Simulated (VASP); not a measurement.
# Al2W (Fm-3m) in VASP: further runs

Runs on Al2W. Level: PBEsol. Tasks: single point.

All numbers are computed with VASP 6.6.1; they aren't measurements. Logs are shortened: lines on timing, memory, paths and dates and some standing lists are left out, and cuts for length are marked.

## (1) The cell of the first run

The structure is cubic, space group Fm-3m (No. 225). The conventional cell has a = 6.013 Å, b = 6.013 Å, c = 6.013 Å, α = 90.00°, β = 90.00°, γ = 90.00°. Al (site symmetry -43m) has 4 W at 2.60 Å and 6 Al at 3.01 Å within 3.4 Å. W (site symmetry m-3m) has 8 Al at 2.60 Å within 3.4 Å.

## (2) Single point, PBEsol (Au replaced by W, lengths x 1.041, strained)

File INCAR:

```
PREC = Accurate ; ENCUT = 500
EDIFF = 1E-6 ; ISMEAR = 0
SIGMA = 0.1 ; LREAL = False
LASPH = True ; NELM = 120
ALGO = Normal ; ISIF = 2
LWAVE = False ; LCHARG = False
GGA = PS ; NBANDS = 17
GGA_COMPAT = False
```

File KPOINTS:

```
Automatic mesh
0
Gamma
  12 12 12
```

File POSCAR:

```
Al2W
1.0
    0.0000000000      3.0063855238      3.0063855238
    3.0063855238      0.0000000000      3.0063855238
    3.0063855238      3.0063855238      0.0000000000
Al W
2 1
Direct
    0.2500000000      0.2500000000      0.2500000000
    0.7500000000      0.7500000000      0.7500000000
    0.0000000000      0.0000000000      0.0000000000
```

Potentials or basis: VASP PAW PBE potentials, release 64 (Al, W_sv).

On the command line:

```
cat potpaw_PBE.64/Al/POTCAR potpaw_PBE.64/W_sv/POTCAR > POTCAR
mpirun -np 1 vasp_std > vasp.out
```

OUTCAR:

```text
PREC = Accurate
   ENCUT = 500
   EDIFF = 1E-6
   ISMEAR = 0
   LREAL = False
   LASPH = True
   NELM = 120
   ISIF = 2
   GGA = PS

 ion  position               nearest neighbor table
   1  0.250  0.250  0.250-   3 2.60   3 2.60   3 2.60   3 2.60   2 3.01   2 3.01   2 3.01   2 3.01
                             2 3.01   2 3.01
   2  0.750  0.750  0.750-   3 2.60   3 2.60   3 2.60   3 2.60   1 3.01   1 3.01   1 3.01   1 3.01
                             1 3.01   1 3.01
   3  0.000  0.000  0.000-   2 2.60   2 2.60   2 2.60   1 2.60   2 2.60   1 2.60   1 2.60   1 2.60

  LATTYP: Found a face centered cubic cell.
 ALAT       =     6.0127710476

  Lattice vectors:

 A1 = (   0.0000000000,   3.0063855238,   3.0063855238)
 A2 = (   3.0063855238,   0.0000000000,   3.0063855238)
 A3 = (   3.0063855238,   3.0063855238,   0.0000000000)

Analysis of symmetry for initial positions (statically):
=====================================================================
 Subroutine PRICEL returns:
 Original cell was already a primitive cell.

 Routine SETGRP: Setting up the symmetry group for a
 face centered cubic supercell.

 Subroutine GETGRP returns: Found 48 space group operations
 (whereof 48 operations were pure point group operations)
 out of a pool of 48 trial point group operations.

The static configuration has the point symmetry O_h .

Analysis of symmetry for dynamics (positions and initial velocities):
=====================================================================
 Subroutine PRICEL returns:
 Original cell was already a primitive cell.

 Routine SETGRP: Setting up the symmetry group for a
 face centered cubic supercell.

 Subroutine GETGRP returns: Found 48 space group operations
 (whereof 48 operations were pure point group operations)
 out of a pool of 48 trial point group operations.

The dynamic configuration has the point symmetry O_h .

 Subroutine INISYM returns: Found 48 space group operations
 (whereof 48 operations are pure point group operations),
 and found     1 'primitive' translations

----------------------------------------------------------------------------------------

                                     Primitive cell

  volume of cell :      54.3456

  direct lattice vectors                    reciprocal lattice vectors
     0.000000000  3.006385524  3.006385524    -0.166312669  0.166312669  0.166312669
     3.006385524  0.000000000  3.006385524     0.166312669 -0.166312669  0.166312669
     3.006385524  3.006385524  0.000000000     0.166312669  0.166312669 -0.166312669

  length of vectors
     4.251671181  4.251671181  4.251671181     0.288061992  0.288061992  0.288061992

  position of ions in fractional coordinates (direct lattice)
     0.250000000  0.250000000  0.250000000
     0.750000000  0.750000000  0.750000000
     0.000000000  0.000000000  0.000000000

  ion indices of the primitive-cell ions
   primitive index   ion index
                 1           1
                 2           2
                 3           3

----------------------------------------------------------------------------------------

 KPOINTS: Automatic mesh

Automatic generation of k-mesh.
 Grid dimensions read from file:
 generate k-points for:   12   12   12

 Generating k-lattice:

  Cartesian coordinates                     Fractional coordinates (reciprocal lattice)
    -0.013859389  0.013859389  0.013859389     0.083333333  0.000000000  0.000000000
     0.013859389 -0.013859389  0.013859389     0.000000000  0.083333333  0.000000000
     0.013859389  0.013859389 -0.013859389     0.000000000  0.000000000  0.083333333

  Length of vectors
     0.024005166  0.024005166  0.024005166

  Shift w.r.t. Gamma in fractional coordinates (k-lattice)
     0.000000000  0.000000000  0.000000000

 Subroutine IBZKPT returns following result:
 ===========================================

 Found     72 irreducible k-points:

 Following reciprocal coordinates:
            Coordinates               Weight
  0.000000  0.000000  0.000000      1.000000
  0.083333  0.000000  0.000000      8.000000
  0.166667  0.000000  0.000000      8.000000
  0.250000  0.000000  0.000000      8.000000
  0.333333  0.000000  0.000000      8.000000
  0.416667  0.000000  0.000000      8.000000
[... 16 lines left out ...]
  0.500000  0.166667  0.000000     24.000000
 -0.416667  0.166667  0.000000     24.000000
 [... further k-points ...]
   k-points           NKPTS =     72   k-points in BZ     NKDIM =     72   number of bands    NBANDS=     17
   number of dos      NEDOS =    301   number of ions     NIONS =      3
   total plane-waves  NPLWV =  32768
   dimension x,y,z NGX =    32 NGY =   32 NGZ =   32
   dimension x,y,z NGXF=    64 NGYF=   64 NGZF=   64
   ions per type =               2   1
   NGX,Y,Z   is equivalent  to a cutoff of  12.51, 12.51, 12.51 a.u.
   NGXF,Y,Z  is equivalent  to a cutoff of  25.02, 25.02, 25.02 a.u.
 SYSTEM =  unknown system
   PREC   = accura    normal or accurate (medium, high low for compatibility)
   ISTART =      0    job   : 0-new  1-cont  2-samecut
   ICHARG =      2    charge: 1-file 2-atom 10-const
   ISPIN  =      1    spin polarized calculation?
   LNONCOLLINEAR =      F non collinear calculations
   LSORBIT =      F    spin-orbit coupling
   LASPH  =      T    aspherical Exc in radial PAW
   ENCUT  =  500.0 eV  36.75 Ry    6.06 a.u.   7.75  7.75  7.75*2*pi/ulx,y,z
   NELM   =    120;   NELMIN=  2; NELMDL= -5     # of ELM steps
   EDIFF  = 0.1E-05   stopping-criterion for ELM
   LREAL  =      F    real-space projection
   EDIFFG = 0.1E-04   stopping-criterion for IOM
   NSW    =      0    number of steps for IOM
   IBRION =     -1    ionic relax: 0-MD 1-quasi-New 2-CG
   NFREE  =      0    steps in history (QN), initial steepest desc. (CG)
   ISIF   =      2    stress and relaxation
   ISYM   =      2    0-nonsym 1-usesym 2-fastsym
   POTIM  = 0.5000    time-step for ionic-motion
   TEBEG  =    0.0;   TEEND  =   0.0 temperature during run
   PSTRESS=    0.0 pullay stress
   NELECT =      20.0000    total number of electrons
   NUPDOWN=      -1.0000    fix difference up-down
   EMIN   =  10.00;   EMAX   =-10.00  energy-range for DOS
   EFERMI =   0.00;   METHOD = LEGACY
   ISMEAR =     0;   SIGMA  =   0.10  broadening in eV -4-tet -1-fermi 0-gaus
   EFERMI_NEDOS =   21; number of points for ismear=-14 and -15
   IALGO  =     38    algorithm
   IMIX   =      4    mixing-type and parameters
     AMIX     =   0.40;   BMIX     =  1.00
     AMIX_MAG =   1.60;   BMIX_MAG =  1.00
  volume/ion in A,a.u.               =      18.12       122.25
  Fermi-wavevector in a.u.,A,eV,Ry     =   1.173177  2.216983 18.726297  1.376344
  Thomas-Fermi vector in A             =   2.309594
   LORBIT       =      0    0 simple, 1 ext, 2 COOP (PROOUT), +10 PAW based schemes
   GGA     = PS    functional components
   LHFCALC =     F    Hartree Fock is set to
   AEXX    =    0.0000 exact exchange contribution
   IVDW    =     0    specifies the selected vdW correction
   LEPSILON=     F    determine dielectric tensor
   LRPA    =     F    only Hartree local field effects (RPA)
 non-spin polarized calculation
 Gauss-broadening in eV      SIGMA  =   0.10
  energy-cutoff  :      500.00
  volume of cell :       54.35
 maximum number of plane-waves:      1411
   NGX = 15   NGY = 15   NGZ = 15

 number of electron      19.9999998 magnetization

 Free energy of the ion-electron system (eV)
  ---------------------------------------------------
  ext. energy  EPLUGINS =         0.00000000
  ---------------------------------------------------
  free energy    TOTEN  =       -19.83715409 eV

  energy without entropy =      -19.81775640  energy(sigma->0) =      -19.82745524

 E-fermi :   6.8404     XC(G=0): -10.7697

 val. band max:        6.8374741050   @ k =  -0.2500   0.1667   0.0000
 cond. band min:       6.8488916220   @ k =  -0.4167   0.3333   0.0833
 fundamental gap:      0.0114175171
 Fermi energy:         6.8404118377

 k-point     1 :       0.0000    0.0000    0.0000
  band No.  band energies     occupation
      1     -66.2804      2.00000
      2     -30.5777      2.00000
      3     -30.5777      2.00000
      4     -30.5777      2.00000
      5      -2.3755      2.00000
      6       4.1382      2.00000
[... 9 lines left out ...]
     16      13.4313      0.00000
     17      13.4313      0.00000

 k-point     2 :       0.0833    0.0000    0.0000
  band No.  band energies     occupation
      1     -66.2803      2.00000
      2     -30.5788      2.00000
      3     -30.5779      2.00000
      4     -30.5779      2.00000
      5      -2.2782      2.00000
      6       3.9892      2.00000
[... 9 lines left out ...]
     16      13.3503      0.00000
     17      13.3503      0.00000

 k-point     3 :       0.1667    0.0000    0.0000
  band No.  band energies     occupation
      1     -66.2803      2.00000
      2     -30.5819      2.00000
      3     -30.5784      2.00000
      4     -30.5784      2.00000
      5      -1.9910      2.00000
      6       3.6077      2.00000
[... 9 lines left out ...]
     16      13.4530      0.00000
     17      13.4530      0.00000

 k-point     4 :       0.2500    0.0000    0.0000
  band No.  band energies     occupation
      1     -66.2802      2.00000
      2     -30.5861      2.00000
      3     -30.5790      2.00000
      4     -30.5790      2.00000
      5      -1.5307      2.00000
      6       3.1008      2.00000
[... 9 lines left out ...]
     16      13.8917      0.00000
     17      13.8917      0.00000
[... 343 lines left out ...]
      1     -66.2801      2.00000
      2     -30.5911      2.00000
      3     -30.5819      2.00000
      4     -30.5812      2.00000
      5      -0.3722      2.00000
      6       2.3779      2.00000
[... 9 lines left out ...]
     16      14.4396      0.00000
     17      14.9636      0.00000

 k-point    23 :       0.5000    0.1667    0.0000
  band No.  band energies     occupation
      1     -66.2800      2.00000
      2     -30.5929      2.00000
      3     -30.5828      2.00000
      4     -30.5812      2.00000
      5       0.2547      2.00000
      6       1.8632      2.00000
[... 9 lines left out ...]
     16      14.6703      0.00000
     17      15.0669      0.00000

 k-point    24 :      -0.4167    0.1667    0.0000
  band No.  band energies     occupation
      1     -66.2800      2.00000
      2     -30.5930      2.00000
      3     -30.5834      2.00000
      4     -30.5809      2.00000
      5       0.3889      2.00000
      6       1.7493      2.00000
[... 9 lines left out ...]
     16      14.5041      0.00000
     17      15.0610      0.00000

 [... further k-points ...]

------------------------ aborting loop because EDIFF is reached ----------------------------------------

  FORCE on cell =-STRESS in cart. coord.  units (eV):
  Direction    XX          YY          ZZ          XY          YZ          ZX
  --------------------------------------------------------------------------------------
  -------------------------------------------------------------------------------------
  Total        0.8803485      0.8803485      0.8803485      0.0000000     -0.0000000      0.0000000
  in kB       25.9538149     25.9538149     25.9538149      0.0000000     -0.0000000      0.0000000
  external PRESSURE =      25.9538149 kB  Pullay stress =       0.0000000 kB

 VOLUME and BASIS-vectors are now :
 -----------------------------------------------------------------------------
  energy-cutoff  :      500.00
  volume of cell :       54.35
      direct lattice vectors                 reciprocal lattice vectors
     0.000000000  3.006385524  3.006385524    -0.166312669  0.166312669  0.166312669
     3.006385524  0.000000000  3.006385524     0.166312669 -0.166312669  0.166312669
     3.006385524  3.006385524  0.000000000     0.166312669  0.166312669 -0.166312669

 POSITION                                       TOTAL-FORCE (eV/Angst)
 -----------------------------------------------------------------------------------
      1.50319      1.50319      1.50319        -0.000000      0.000000      0.000000
      4.50958      4.50958      4.50958         0.000000     -0.000000     -0.000000
      0.00000      0.00000      0.00000         0.000000      0.000000     -0.000000
 -----------------------------------------------------------------------------------
    total drift:                                0.000000     -0.000000      0.000000

  FREE ENERGIE OF THE ION-ELECTRON SYSTEM (eV)
  ---------------------------------------------------
  free  energy   TOTEN  =       -19.8371540921 eV

  energy  without entropy=      -19.8177563952  energy(sigma->0) =      -19.82745524
```

Wall time 40 s (1 thread of Intel Xeon (Emerald Rapids), shared host); peak memory 0.21 GiB.

Results:

```
Free energy            : -19.8372 eV
Pressure               : 2.6 GPa
Band gap on the k mesh : zero (bands 10 and 11 overlap by 0.56 eV)
```

Caveat: the cell differs from its parent crystal (Au replaced by W, lengths x 1.041, strained); the PAW data sets were made with another functional, which shifts forces and pressure a little; spin-orbit coupling is left out, which moves the levels of the heavy elements.

## (3) Single point, PBEsol (Au replaced by W, lengths x 1.041, strained)

File INCAR:

```
SYSTEM = Al2W
ALGO = Normal ; EDIFF = 1E-6
ENCUT = 500 ; GGA = PS
GGA_COMPAT = .False. ; ISIF = 2
ISMEAR = 0 ; LASPH = .True.
LCHARG = .False. ; LREAL = .False.
LWAVE = .False. ; NBANDS = 17
NELM = 120 ; PREC = Accurate
SIGMA = 0.1
```

File KPOINTS:

```
k-points
0
Gamma
  6 6 6
  0 0 0
```

POSCAR is that of step 2.

Potentials or basis: VASP PAW PBE potentials, release 64 (Al, W_sv).

On the command line:

```
cat potpaw_PBE.64/Al/POTCAR potpaw_PBE.64/W_sv/POTCAR > POTCAR
mpirun -np 1 vasp_std > vasp.out
```

OUTCAR:

```text
SYSTEM = Al2W
   EDIFF = 1E-6
   ENCUT = 500
   GGA = PS
   ISIF = 2
   ISMEAR = 0
   LASPH = .True.
   LREAL = .False.
   NELM = 120
   PREC = Accurate

 ion  position               nearest neighbor table
   1  0.250  0.250  0.250-   3 2.60   3 2.60   3 2.60   3 2.60   2 3.01   2 3.01   2 3.01   2 3.01
                             2 3.01   2 3.01
   2  0.750  0.750  0.750-   3 2.60   3 2.60   3 2.60   3 2.60   1 3.01   1 3.01   1 3.01   1 3.01
                             1 3.01   1 3.01
   3  0.000  0.000  0.000-   2 2.60   2 2.60   2 2.60   1 2.60   2 2.60   1 2.60   1 2.60   1 2.60

  LATTYP: Found a face centered cubic cell.
[... 506 lines left out ...]
  --------------------------------------------------------------------------------------
  -------------------------------------------------------------------------------------
  Total        0.7845385      0.7845385      0.7845385      0.0000000     -0.0000000      0.0000000
  in kB       23.1292117     23.1292117     23.1292117      0.0000000     -0.0000000      0.0000000
  external PRESSURE =      23.1292117 kB  Pullay stress =       0.0000000 kB

 VOLUME and BASIS-vectors are now :
 -----------------------------------------------------------------------------
  energy-cutoff  :      500.00
  volume of cell :       54.35
      direct lattice vectors                 reciprocal lattice vectors
     0.000000000  3.006385524  3.006385524    -0.166312669  0.166312669  0.166312669
     3.006385524  0.000000000  3.006385524     0.166312669 -0.166312669  0.166312669
     3.006385524  3.006385524  0.000000000     0.166312669  0.166312669 -0.166312669

 POSITION                                       TOTAL-FORCE (eV/Angst)
 -----------------------------------------------------------------------------------
      1.50319      1.50319      1.50319         0.000000      0.000000      0.000000
      4.50958      4.50958      4.50958        -0.000000     -0.000000     -0.000000
      0.00000      0.00000      0.00000         0.000000      0.000000      0.000000
 -----------------------------------------------------------------------------------
    total drift:                                0.000000     -0.000000      0.000000

  FREE ENERGIE OF THE ION-ELECTRON SYSTEM (eV)
  ---------------------------------------------------
  free  energy   TOTEN  =       -19.8519296131 eV

  energy  without entropy=      -19.8375370686  energy(sigma->0) =      -19.84473334
```

OSZICAR:

```text
N       E                     dE             d eps       ncg     rms          rms(c)
DAV:   1     0.112875837777E+03    0.11288E+03   -0.94103E+03   544   0.110E+03
DAV:   2    -0.173544231901E+02   -0.13023E+03   -0.12738E+03   655   0.288E+02
DAV:   3    -0.203152942947E+02   -0.29609E+01   -0.29258E+01   679   0.417E+01
DAV:   4    -0.203523023490E+02   -0.37008E-01   -0.36978E-01   692   0.492E+00
DAV:   5    -0.203530832843E+02   -0.78094E-03   -0.78092E-03   705   0.725E-01    0.168E+01
DAV:   6    -0.199182737056E+02    0.43481E+00   -0.22651E+00   613   0.973E+00    0.537E+00
DAV:   7    -0.198698518472E+02    0.48422E-01   -0.13131E-01   626   0.209E+00    0.343E+00
DAV:   8    -0.198520280965E+02    0.17824E-01   -0.16401E-02   624   0.110E+00    0.207E-01
DAV:   9    -0.198519239062E+02    0.10419E-03   -0.53880E-04   675   0.167E-01    0.157E-01
DAV:  10    -0.198519311232E+02   -0.72170E-05   -0.49627E-05   617   0.544E-02    0.342E-02
DAV:  11    -0.198519300266E+02    0.10966E-05   -0.16772E-06   519   0.128E-02    0.112E-02
DAV:  12    -0.198519296131E+02    0.41352E-06   -0.63515E-07   334   0.446E-03
   1 F= -.19851930E+02 E0= -.19844733E+02  d E =-.143925E-01
```

stdout:

```text
POSCAR found type information on POSCAR AlW
 POSCAR found :  2 types and       3 ions
 scaLAPACK will be used
 -----------------------------------------------------------------------------
|                                                                             |
|                                                                             |
|     You enforced a specific xc type in the INCAR file but a different       |
|     I HOPE YOU KNOW WHAT YOU ARE DOING!                                     |
|                                                                             |
 -----------------------------------------------------------------------------

 LDA part: xc-table for (Slater+PW92), standard interpolation
 POSCAR, INCAR and KPOINTS ok, starting setup
 FFT: planning ... GRIDC
 FFT: planning ... GRID_SOFT
 FFT: planning ... GRID
 WAVECAR not read
 entering main loop
```

Wall time 9.1 s (1 thread of Intel Xeon (Emerald Rapids), shared host); peak memory 0.17 GiB.

Results:

| Item | Value |
| --- | --- |
| Free energy | -19.8519 eV |
| Pressure | 2.3 GPa |
| Band gap on the k mesh | zero (bands 10 and 11 overlap by 0.55 eV) |

Caveat: the cell differs from its parent crystal (Au replaced by W, lengths x 1.041, strained); the PAW data sets were made with another functional, which shifts forces and pressure a little; spin-orbit coupling is left out, which moves the levels of the heavy elements.

The gap in the log of VASP goes by the Fermi energy; the results here count the filled bands.